In its roughest run, PBE makes the cubic cell of InAs 6.217 Å long, 2.6 % above the reference of 6.058 Å. That is a large miss for a lattice constant, which density-functional theory, as recalled, usually gives to about 1 %.

The reference is the bulk value used in "Direct evidence of enhanced Ga interdiffusion in InAs vertically aligned free-standing nanowires" (2008, arXiv:0803.1951), taken there from earlier work.

| quantity, as the paper describes it | measured | unit | conditions | method | source |
| --- | --- | --- | --- | --- | --- |
| a: bulk InAs lattice parameter (cited reference value) at which the diffraction peak of the relaxed islands is observed | 6.058 | Å | – | XRD peak at bulk reference position | earlier work, as cited there |

The paper finds an X-ray peak at this position both along the surface and perpendicular to it, and assigns it to relaxed, pure InAs islands, but it gives no error for the value and no separately fitted lattice constant for the islands. Strain would separate the two directions, and dissolved gallium would shorten both. The nanowires, at 5.999 Å, are read as an alloy with 14 % gallium and give no second value for InAs. The handbook figure, recalled as 6.06 Å at room temperature, supports the reference, so the fault lies in the calculations.

These were made with VASP 6.6.1. LDA was expected to bind too tightly and PBE too loosely. PBEsol is built for the lattices of solids, D3(BJ) adds dispersion to PBE, and r2SCAN and HSE06 test costlier descriptions of exchange.

| quantity | level | computed | measured | computed − measured |
| --- | --- | --- | --- | --- |
| lattice constant a (Å) | PBE, coarse k mesh, 300 eV | 6.217 | 6.058 | +0.159 (+2.6 %) |
|  | LDA | 6.032 |  | −0.026 (−0.4 %) |
|  | PBE | 6.188 |  | +0.130 (+2.2 %) |
|  | PBE+D3(BJ) | 6.114 |  | +0.056 (+0.9 %) |
|  | PBEsol | 6.091 |  | +0.033 (+0.5 %) |
|  | r2SCAN | 6.110 |  | +0.052 (+0.9 %) |
|  | HSE06, 6×6×6 mesh | 6.103 |  | +0.045 (+0.7 %) |

Settings are the first suspect. The r2SCAN run shows the finer setup: `ENCUT = 600`, a 10×10×10 mesh and `ISIF = 3`, which frees the cell. Twice the vector component 3.0551 in the output is the lattice constant.

Input:

```
=== INCAR ===
  ALGO = Normal
  EDIFF = 1E-6
  EDIFFG = -0.01
  ENCUT = 600
  IBRION = 2
  ISIF = 3
  ISMEAR = 0
  LASPH = T
  LCHARG = F
  LMIXTAU = T
  LREAL = F
  LWAVE = F
  METAGGA = R2SCAN
  NELM = 80
  NSW = 90
  PREC = Accurate
  SIGMA = 0.03
=== KPOINTS ===
k-points
0
Gamma
  10 10 10
=== POSCAR ===
InAs
1.0
    0.0000000000      3.0180000000      3.0180000000
    3.0180000000      0.0000000000      3.0180000000
    3.0180000000      3.0180000000      0.0000000000
In As
1 1
Direct
    0.0000000000      0.0000000000      0.0000000000
    0.2500000000      0.2500000000      0.2500000000
=== PAW datasets ===
In_d As (PBE set)
```

Launched with:

```
mpirun -np 1 vasp_std > vasp.out
```

What it prints ([...] marks what is left out):

```
--- OSZICAR ---
   1 F= -.38048264E+02 E0= -.38048264E+02  d E =-.380483E+02
   2 F= -.38058234E+02 E0= -.38058210E+02  d E =-.996980E-02
   3 F= -.38062124E+02 E0= -.38062118E+02  d E =-.138600E-01
--- OUTCAR ---
 Subroutine INISYM returns: Found 24 space group operations
 Found     47 irreducible k-points:
   k-points           NKPTS =     47   k-points in BZ     NKDIM =     47   number of bands    NBANDS=     13
[...]
  in kB       -0.2640658     -0.2640658     -0.2640658     -0.0000000      0.0000000     -0.0000000
  external PRESSURE =      -0.2640658 kB  Pullay stress =       0.0000000 kB
[...]
 VOLUME and BASIS-vectors are now :
  energy-cutoff  :      600.00
  volume of cell :       57.03
      direct lattice vectors                 reciprocal lattice vectors
     0.000000000  3.055130711  3.055130711    -0.163659119  0.163659119  0.163659119
     3.055130711  0.000000000  3.055130711     0.163659119 -0.163659119  0.163659119
     3.055130711  3.055130711  0.000000000     0.163659119  0.163659119 -0.163659119
[...]
 POSITION                                       TOTAL-FORCE (eV/Angst)
      0.00000      0.00000      0.00000         0.000000      0.000000      0.000000
      1.52757      1.52757      1.52757        -0.000000     -0.000000     -0.000000
[...]
  FREE ENERGIE OF THE ION-ELECTRON SYSTEM (eV)
  free  energy   TOTEN  =       -38.0621239495 eV
  energy  without entropy=      -38.0621130271  energy(sigma->0) =      -38.06211849
[...]
 reached required accuracy - stopping structural energy minimisation
[...]
```

It took 6.1 min of wall time (6 min of CPU time) on 1 MPI rank of Intel Xeon Platinum 8375C at 2.90GHz (Ice Lake), shared host; peak memory 0.26 GiB.

The rough PBE run lowers the cutoff to 300 eV and the mesh to 5×5×5, and replaces the dataset In_d by In, which leaves the indium 4d electrons in the core.

Input:

```
=== INCAR ===
  PREC = Accurate
  ENCUT = 300
  EDIFF = 1E-7
  ISMEAR = 0
  SIGMA = 0.03
  LREAL = False
  LASPH = True
  NELM = 80
  ALGO = Normal
  ISIF = 3
  LWAVE = False
  LCHARG = False
  GGA = PE
  IBRION = 2
  NSW = 90
  EDIFFG = -0.005
=== KPOINTS ===
regular mesh
0
Gamma
  5 5 5
=== POSCAR ===
InAs
1.0
   -0.0000000000      3.1082897865      3.1082897865
    3.1082897865      0.0000000000      3.1082897865
    3.1082897865      3.1082897865      0.0000000000
  In              As
     1     1
Direct
     0.0000000000000000    0.0000000000000000    0.0000000000000000
     0.2500000000000000    0.2500000000000000    0.2500000000000000
=== PAW datasets ===
In As (PBE set)
[the cell comes from an earlier relaxation]
```

Command:

```
mpirun -np 1 vasp_std > vasp.out
```

Output ([...] marks what is left out):

```
--- OSZICAR ---
N       E                     dE             d eps       ncg     rms          rms(c)
[...]
DAV:  14    -0.765514463135E+01   -0.11103E-06   -0.40946E-08   176   0.135E-03    0.116E-03
DAV:  15    -0.765514453320E+01    0.98144E-07   -0.50106E-09   104   0.344E-04
   1 F= -.76551445E+01 E0= -.76549594E+01  d E =-.765514E+01
--- OUTCAR ---
 Subroutine INISYM returns: Found 24 space group operations
 Found     10 irreducible k-points:
   k-points           NKPTS =     10   k-points in BZ     NKDIM =     10   number of bands    NBANDS=      8
   ENCUT  =  300.0 eV  22.05 Ry    4.70 a.u.   6.21  6.21  6.21*2*pi/ulx,y,z
[...]
  in kB        0.2070802      0.2070802      0.2070802     -0.0000000      0.0000000     -0.0000000
  external PRESSURE =       0.2070802 kB  Pullay stress =       0.0000000 kB
[...]
 VOLUME and BASIS-vectors are now :
  energy-cutoff  :      300.00
  volume of cell :       60.06
      direct lattice vectors                 reciprocal lattice vectors
     0.000000000  3.108289786  3.108289786    -0.160860162  0.160860162  0.160860162
     3.108289786  0.000000000  3.108289786     0.160860162 -0.160860162  0.160860162
     3.108289786  3.108289786  0.000000000     0.160860162  0.160860162 -0.160860162
[...]
 POSITION                                       TOTAL-FORCE (eV/Angst)
      0.00000      0.00000      0.00000        -0.000000     -0.000000     -0.000000
      1.55414      1.55414      1.55414         0.000000      0.000000      0.000000
[...]
  FREE ENERGIE OF THE ION-ELECTRON SYSTEM (eV)
  free  energy   TOTEN  =        -7.6551445332 eV
  energy  without entropy=       -7.6547743036  energy(sigma->0) =       -7.65495942
[...]
 reached required accuracy - stopping structural energy minimisation
[...]
```

Time: 3.5 s of wall time (3.2 s of CPU time) on 1 MPI rank of Intel Xeon 6975P-C (Granite Rapids), shared host; peak memory 0.15 GiB.

It stopped properly, at a pressure of only 0.2 kbar, so incomplete relaxation is not the cause. The three changes together account for 0.029 Å of the miss; these runs cannot separate them. The other 0.130 Å survives in the finer PBE run.

A second suspect is the band gap. LDA, PBEsol, PBE+D3(BJ) and both PBE runs came out metallic on their meshes, with smearing chosen for a semiconductor. The overlap should be confined to a small region around Γ and hardly affect the cell on the fine mesh, though it may matter more on the coarse one. r2SCAN and HSE06 carry no such flag and are still too long, so the overlap cannot explain the general excess.

The model also omits nuclear motion and spin-orbit coupling. Motion lengthens a covalent lattice of this kind by roughly 0.1 to 0.2 % at room temperature, a recalled size that was not computed here. Including it would worsen every result except LDA's, which is already the nearest and would come closer still. Spin-orbit coupling mainly splits the valence bands and should change the length little.

That leaves the functional as the likely cause of PBE's error. With the same mesh, cutoff and datasets, PBEsol shortens the cell by 0.097 Å and D3(BJ) by 0.074 Å. Relaxations with AM05, another functional designed with solids in mind, and RPBE did not finish in time.

HSE06 took 25 CPU minutes for its final relaxation, even at 520 eV on a 6×6×6 mesh. The whole PBE+D3(BJ) chain needed about one minute on the same processor model. HSE06, r2SCAN and PBE+D3(BJ) lie within 0.011 Å of one another, too close to rank.

The largest open doubt is why PBEsol, r2SCAN and HSE06, built on different ideas, all remain 0.5 to 0.9 % too long. Each may have its own bias, or they may share an error from indium and arsenic cores generated with PBE. All-electron relaxations with PBEsol and r2SCAN would tell these apart.
